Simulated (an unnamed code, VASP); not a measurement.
# Cross-check of ZnO (zincite) between VASP and the unnamed code

Wanted: the spread between two codes on one cell, functional and k mesh. The cell is taken from a series of runs on this material, whose earlier steps may have relaxed, scaled, displaced or heated it; both programs get it as it stands.

Calculated with the unnamed code; plane waves, with VASP 6.6.1 beside it; HSE06, spin-orbit coupling.

### Step 1. Starting point

The structure is hexagonal, space group P6_3mc (No. 186). The conventional cell has a = 3.249 Å, b = 3.249 Å, c = 5.206 Å, α = 90.00°, β = 90.00°, γ = 120.00°. Zn has 4 O at 1.97 to 1.98 Å nearest. O has 4 Zn at 1.97 to 1.98 Å nearest. Farther neighbours and most contacts between anions are not listed.

### Step 2. VASP: single point, HSE06, spin-orbit coupling

With cell and atoms fixed, the geometry can't cause a difference; cores, projectors, grids and the points listed under the comparison can.

Lines of VASP's logs that name or quote its potential files are left out.

The run reads the wave functions of an earlier VASP run, which isn't shown here.

File INCAR:

```
SYSTEM = ZnO
PREC = Accurate
ENCUT = 520
EDIFF = 1E-06
NELM = 100
ISMEAR = -1
SIGMA = 0.03
LREAL = .FALSE.
ALGO = Normal
LHFCALC = .TRUE.
AEXX = 0.25
GGA = PE
HFSCREEN = 0.208
LASPH = .TRUE.
LNONCOLLINEAR = .TRUE.
MAGMOM = 0 0 0 0 0 0 0 0 0 0 0 0
NBANDS = 48
GGA_COMPAT = .FALSE.
LSORBIT = .TRUE.
PRECFOCK = Fast
LORBIT = 11
LWAVE = .FALSE.
LCHARG = .FALSE.
KPAR = 16
ISIF = 2
```

File POSCAR:

```
ZnO
1.0
    3.2493080000      0.0000000000      0.0000000000
   -1.6246540000      2.8139832727      0.0000000000
    0.0000000000      0.0000000000      5.2057090000
Zn O
2 2
Direct
    0.3333333333      0.6666666667      0.5000000000
    0.6666666667      0.3333333333      0.0000000000
    0.6666666667      0.3333333333      0.3790100000
    0.3333333333      0.6666666667      0.8790100000
```

File KPOINTS:

```
Automatic mesh
0
Gamma
8 8 4
0 0 0
```

The projector-augmented-wave data sets are Zn and O (PBE family, release 64).

Launch:

```bash
$ mpirun -np 16 vasp_ncl
```

Numbers of over 12 decimals in the logs are rounded to 6 here.

What it wrote:

```text
[banner, memory and clock lines left out]
running   16 mpi-ranks, on    1 nodes
 distrk:  each k-point on    1 cores,   16 groups
 distr:  one band on    1 cores,    1 groups

 POSCAR found type information on POSCAR ZnO
 POSCAR found :  2 types and       4 ions
|                                                                             |
|           W    W    AA    RRRRR   N    N  II  N    N   GGGG   !!!           |
|           W    W   A  A   R    R  NN   N  II  NN   N  G    G  !!!           |
|           W    W  A    A  R    R  N N  N  II  N N  N  G       !!!           |
|           W WW W  AAAAAA  RRRRR   N  N N  II  N  N N  G  GGG   !            |
|           WW  WW  A    A  R   R   N   NN  II  N   NN  G    G                |
|           W    W  A    A  R    R  N    N  II  N    N   GGGG   !!!           |
|                                                                             |
|     For optimal performance we recommend to set                             |
|       NCORE = 2 up to number-of-cores-per-socket                            |
|     NCORE specifies how many cores store one orbital (NPAR=cpu/NCORE).      |
|     This setting can greatly improve the performance of VASP for DFT.       |
|     The default, NCORE=1 might be grossly inefficient on modern             |
|     multi-core architectures or massively parallel machines. Do your        |
|     Unfortunately you need to use the default for GW and RPA                |
|     calculations (for HF NCORE is supported but not extensively tested      |
|     yet).                                                                   |
|                                                                             |

 LDA part: xc-table for (Slater+PW92), standard interpolation
 found WAVECAR, reading the header
 POSCAR, INCAR and KPOINTS ok, starting setup
 FFT: planning ... GRIDC
 FFT: planning ... GRID_SOFT
 FFT: planning ... GRID
 reading WAVECAR
 the WAVECAR file was read successfully
 initial charge from wavefunction
 entering main loop
       N       E                     dE             d eps       ncg     rms          rms(c)
DAV:   1    -0.227371000856E+02   -0.22737E+02   -0.11571E+00  4776   0.392E+01    0.245E+00
 WARNING: Sub-Space-Matrix is not hermitian in DAV            5
  7.664515889266127E-005
 WARNING: Sub-Space-Matrix is not hermitian in DAV            7
 -5.970674708374813E-005
 WARNING: Sub-Space-Matrix is not hermitian in DAV            5
 -7.664917922940251E-005
 WARNING: Sub-Space-Matrix is not hermitian in DAV            7
  5.971082239055543E-005
 WARNING: Sub-Space-Matrix is not hermitian in DAV            2
  5.783697259715046E-005
 WARNING: Sub-Space-Matrix is not hermitian in DAV            1
 -9.495221286671259E-005
 WARNING: Sub-Space-Matrix is not hermitian in DAV            2
  9.144870233084489E-005
 WARNING: Sub-Space-Matrix is not hermitian in DAV            3
 -5.949816634344391E-005
 WARNING: Sub-Space-Matrix is not hermitian in DAV            4
  6.300164694121295E-005
 WARNING: Sub-Space-Matrix is not hermitian in DAV            5
 -1.343595311244373E-004
 WARNING: Sub-Space-Matrix is not hermitian in DAV            6
  1.457610786753105E-004
 WARNING: Sub-Space-Matrix is not hermitian in DAV            7
  9.119912307516262E-005
 WARNING: Sub-Space-Matrix is not hermitian in DAV            8
 -1.026006863347139E-004
 WARNING: Sub-Space-Matrix is not hermitian in DAV            7
 -5.458981449190712E-005
 WARNING: Sub-Space-Matrix is not hermitian in DAV            2
 -5.783899318663553E-005
 WARNING: Sub-Space-Matrix is not hermitian in DAV            4
  8.534339930281892E-005
 WARNING: Sub-Space-Matrix is not hermitian in DAV            7
 -5.443958581409490E-005
 WARNING: Sub-Space-Matrix is not hermitian in DAV            4
 -8.534036958758271E-005
 WARNING: Sub-Space-Matrix is not hermitian in DAV            7
  5.444166954081271E-005
 WARNING: Sub-Space-Matrix is not hermitian in DAV            7
  5.458856548682271E-005
 WARNING: Sub-Space-Matrix is not hermitian in DAV            1
 -6.880404369075102E-005
 WARNING: Sub-Space-Matrix is not hermitian in DAV            2
  6.885078256211080E-005
 WARNING: Sub-Space-Matrix is not hermitian in DAV            5
  1.536442900242959E-004
 WARNING: Sub-Space-Matrix is not hermitian in DAV            6
 -1.536250810596110E-004
 WARNING: Sub-Space-Matrix is not hermitian in DAV            7
 -1.124783740563179E-004
 WARNING: Sub-Space-Matrix is not hermitian in DAV            8
  1.124576992259286E-004
 WARNING: Sub-Space-Matrix is not hermitian in DAV            1
 -6.120898784225098E-005
 WARNING: Sub-Space-Matrix is not hermitian in DAV            2
  6.124223305438643E-005
 WARNING: Sub-Space-Matrix is not hermitian in DAV            5
  1.242669582176517E-004
 WARNING: Sub-Space-Matrix is not hermitian in DAV            6
 -1.242448440615149E-004
 WARNING: Sub-Space-Matrix is not hermitian in DAV            1
 -7.962295969736555E-005
 WARNING: Sub-Space-Matrix is not hermitian in DAV            2
  7.963004447049954E-005
 WARNING: Sub-Space-Matrix is not hermitian in DAV            3
  5.853725250167092E-005
 WARNING: Sub-Space-Matrix is not hermitian in DAV            4
 -5.854924966772069E-005
 WARNING: Sub-Space-Matrix is not hermitian in DAV            5
  6.304036591129411E-005
 WARNING: Sub-Space-Matrix is not hermitian in DAV            6
 -6.302435791532716E-005
DAV:   2    -0.227178034872E+02    0.19297E-01   -0.57494E-01  4512   0.131E+01    0.818E-01
 WARNING: Sub-Space-Matrix is not hermitian in DAV            5
  8.180360273772685E-005
 WARNING: Sub-Space-Matrix is not hermitian in DAV            7
 -6.926911440303279E-005
 WARNING: Sub-Space-Matrix is not hermitian in DAV            5
 -8.180185902744793E-005
 WARNING: Sub-Space-Matrix is not hermitian in DAV            7
  6.926757564042778E-005
 WARNING: Sub-Space-Matrix is not hermitian in DAV            2
  6.081007386745551E-005
 WARNING: Sub-Space-Matrix is not hermitian in DAV            4
 -1.084791774609345E-004
 WARNING: Sub-Space-Matrix is not hermitian in DAV            7
  6.696689387538716E-005
 WARNING: Sub-Space-Matrix is not hermitian in DAV            2
 -6.080890831164303E-005
 WARNING: Sub-Space-Matrix is not hermitian in DAV            5
  5.516776562141886E-005
 WARNING: Sub-Space-Matrix is not hermitian in DAV            7
 -6.574155171861534E-005
 WARNING: Sub-Space-Matrix is not hermitian in DAV            4
  1.084787386093581E-004
 WARNING: Sub-Space-Matrix is not hermitian in DAV            7
 -6.696772031925295E-005
 WARNING: Sub-Space-Matrix is not hermitian in DAV            5
 -5.517089145246542E-005
 WARNING: Sub-Space-Matrix is not hermitian in DAV            7
  6.574185633617967E-005
DAV:   3    -0.227189388795E+02   -0.11354E-02   -0.48677E-02  4840   0.372E+00    0.452E-01
DAV:   4    -0.227190427564E+02   -0.10388E-03   -0.65426E-03  4168   0.691E-01    0.251E-01
DAV:   5    -0.227187883505E+02    0.25441E-03   -0.26567E-04  4864   0.204E-01    0.143E-01
DAV:   6    -0.227186968207E+02    0.91530E-04   -0.47230E-05  5464   0.111E-01    0.853E-02
DAV:   7    -0.227186692082E+02    0.27613E-04   -0.24349E-05  4688   0.503E-02    0.513E-02
DAV:   8    -0.227186610268E+02    0.81814E-05   -0.70994E-06  3936   0.293E-02    0.303E-02
DAV:   9    -0.227186581220E+02    0.29048E-05   -0.16433E-06  3504   0.139E-02    0.179E-02
DAV:  10    -0.227186571319E+02    0.99015E-06   -0.88020E-07  2800   0.954E-03
   1 F= -.22718657E+02 E0= -.22718657E+02  d E =-.625472E-11  mag=     0.0000     0.0000     0.0000
```

Parts of OUTCAR (step 2):

```text
ion  position               nearest neighbor table
   1  0.333  0.667  0.500-   4 1.97   3 1.98   3 1.98   3 1.98
   2  0.667  0.333  0.000-   3 1.97   4 1.98   4 1.98   4 1.98
   3  0.667  0.333  0.379-   2 1.97   1 1.98   1 1.98   1 1.98
   4  0.333  0.667  0.879-   1 1.97   2 1.98   2 1.98   2 1.98

  LATTYP: Found a hexagonal cell.
 ALAT       =     3.2493080000
 C/A-ratio  =     1.6020977390

 Subroutine GETGRP returns: Found 12 space group operations
 (whereof  6 operations were pure point group operations)

The static configuration has the point symmetry C_3v.
 The point group associated with its full space group is C_6v.

 Found     40 irreducible k-points:

   k-points           NKPTS =     40   k-points in BZ     NKDIM =    256   number of bands    NBANDS=     48

   dimension x,y,z NGX =    24 NGY =   24 NGZ =   40
   dimension x,y,z NGXF=    48 NGYF=   48 NGZF=   80

   ENCUT  =  520.0 eV  38.22 Ry    6.18 a.u.   6.04  6.04  9.68*2*pi/ulx,y,z

   NELECT =      36.0000    total number of electrons

 k-points in reciprocal lattice and weights: Automatic mesh
   0.00000000  0.00000000  0.00000000       0.004
   0.12500000 -0.00000000  0.00000000       0.023
   0.25000000 -0.00000000  0.00000000       0.023
   0.37500000 -0.00000000  0.00000000       0.023
   0.50000000 -0.00000000  0.00000000       0.012
   0.12500000  0.12500000  0.00000000       0.023
   0.25000000  0.12500000  0.00000000       0.047
   0.37500000  0.12500000  0.00000000       0.047
   0.25000000  0.25000000  0.00000000       0.023
[...]
0.25000000  0.25000000  0.50000000       0.023
   0.37500000  0.25000000  0.50000000       0.023

  exchange ACFDT corr.  =         0.00000000  see jH, gK, PRB 81, 115126

 average (electrostatic) potential at core
       1 -28.2689       2 -28.2689       3 -66.8831       4 -66.8831

 E-fermi :   0.5862

 k-point     1 :       0.0000    0.0000    0.0000
  band No.  band energies     occupation
    ...
     32      -0.1184      1.00000
     33      -0.0643      1.00000
     34      -0.0643      1.00000
     35      -0.0499      1.00000
     36      -0.0499      1.00000
     37       2.4163      0.00000
     38       2.4163      0.00000
     39       7.1303      0.00000
     40       7.1303      0.00000
     41      10.2767      0.00000
    ...

 k-point     2 :       0.1250   -0.0000    0.0000
  band No.  band energies     occupation
    ...
     32      -0.7911      1.00000
     33      -0.2447      1.00000
     34      -0.2253      1.00000
     35      -0.1796      1.00000
     36      -0.1673      1.00000
     37       3.3300      0.00000
     38       3.3324      0.00000
     39       7.7824      0.00000
     40       7.7950      0.00000
     41      10.2238      0.00000
    ...

 k-point     3 :       0.2500   -0.0000    0.0000
  band No.  band energies     occupation
    ...
     32      -1.6680      1.00000
     33      -0.6042      1.00000
     34      -0.5675      1.00000
     35      -0.4802      1.00000
     36      -0.4623      1.00000
     37       4.9381      0.00000
     38       4.9458      0.00000
     39       9.0777      0.00000
     40       9.0886      0.00000
     41      10.0328      0.00000
    ...

  Total        0.3555716      0.3555716      0.7810546      0.0000000      0.0000000      0.0000000
  in kB       11.9686540     11.9686540     26.2905523      0.0000000      0.0000000      0.0000000
  external PRESSURE =      16.7426201 kB  Pullay stress =       0.0000000 kB

  energy-cutoff  :      520.00
  volume of cell :       47.60
      direct lattice vectors                 reciprocal lattice vectors
     3.249308000  0.000000000  0.000000000     0.307757836  0.177684070  0.000000000
    -1.624654000  2.813983273  0.000000000     0.000000000  0.355368139  0.000000000
     0.000000000  0.000000000  5.205709000     0.000000000  0.000000000  0.192096792

 POSITION                                       TOTAL-FORCE (eV/Angst)
 -----------------------------------------------------------------------------------
     -0.00000      1.87599      2.60285        -0.000000      0.000000     -0.082768
      1.62465      0.93799      0.00000         0.000000     -0.000000     -0.082768
      1.62465      0.93799      1.97302        -0.000000      0.000000      0.082768
     -0.00000      1.87599      4.57587         0.000000     -0.000000      0.082768
 -----------------------------------------------------------------------------------
    total drift:                               -0.000000      0.000000     -0.002004

  FREE ENERGIE OF THE ION-ELECTRON SYSTEM (eV)
  ---------------------------------------------------
  free  energy   TOTEN  =       -22.7186571319 eV

  energy  without entropy=      -22.7186571319  energy(sigma->0) =      -22.71865713

 Spin-Orbit-Coupling matrix elements
 Ion:    1  E_soc:     -0.0069121
 Ion:    2  E_soc:     -0.0069121
 Ion:    3  E_soc:     -0.0002394
 Ion:    4  E_soc:     -0.0002394

 total charge
# of ion       s       p       d       tot
------------------------------------------
    1        0.424   0.482   9.938  10.844
    2        0.424   0.482   9.938  10.844
    3        1.549   3.499   0.000   5.049
    4        1.549   3.499   0.000   5.049
--------------------------------------------------
tot          3.948   7.963  19.876  31.786

 magnetization (x)
# of ion       s       p       d       tot
------------------------------------------
    1       -0.000  -0.000   0.000  -0.000
    2        0.000   0.000   0.000   0.000
    3       -0.000   0.000   0.000   0.000
    4        0.000  -0.000   0.000  -0.000
--------------------------------------------------
tot         -0.000  -0.000   0.000  -0.000

 magnetization (y)
# of ion       s       p       d       tot
------------------------------------------
    1        0.000   0.000   0.000   0.000
    2        0.000   0.000   0.000   0.000
    3        0.000   0.000   0.000   0.000
    4        0.000  -0.000   0.000  -0.000
--------------------------------------------------
tot          0.000  -0.000   0.000  -0.000

 magnetization (z)
# of ion       s       p       d       tot
------------------------------------------
    1        0.000  -0.000   0.000  -0.000
    2        0.000  -0.000   0.000  -0.000
    3        0.000   0.000   0.000   0.000
    4       -0.000  -0.000   0.000  -0.000
--------------------------------------------------
tot          0.000  -0.000   0.000  -0.000

[... 3 further parts left out ...]
```

The run ends at a pressure of 1.67 GPa, with forces up to 0.083 eV/Å.

(Part 1 of 2 ends here.)

[Lines on the potential files, build, host, timing and source positions are cut from VASP's logs without a mark.]

[Logs are printed without paths, hosts, clocks, repeated set-up lines and the standing remarks that a program may print on its own settings, such as how far it seeks lower states.]

[Hosts, paths, dates, database ids (printed as entryN), source tags and the programs' standing remarks are cut or masked in the printed files.]

[VASP runs that did not converge can be left out without a line of their own.]
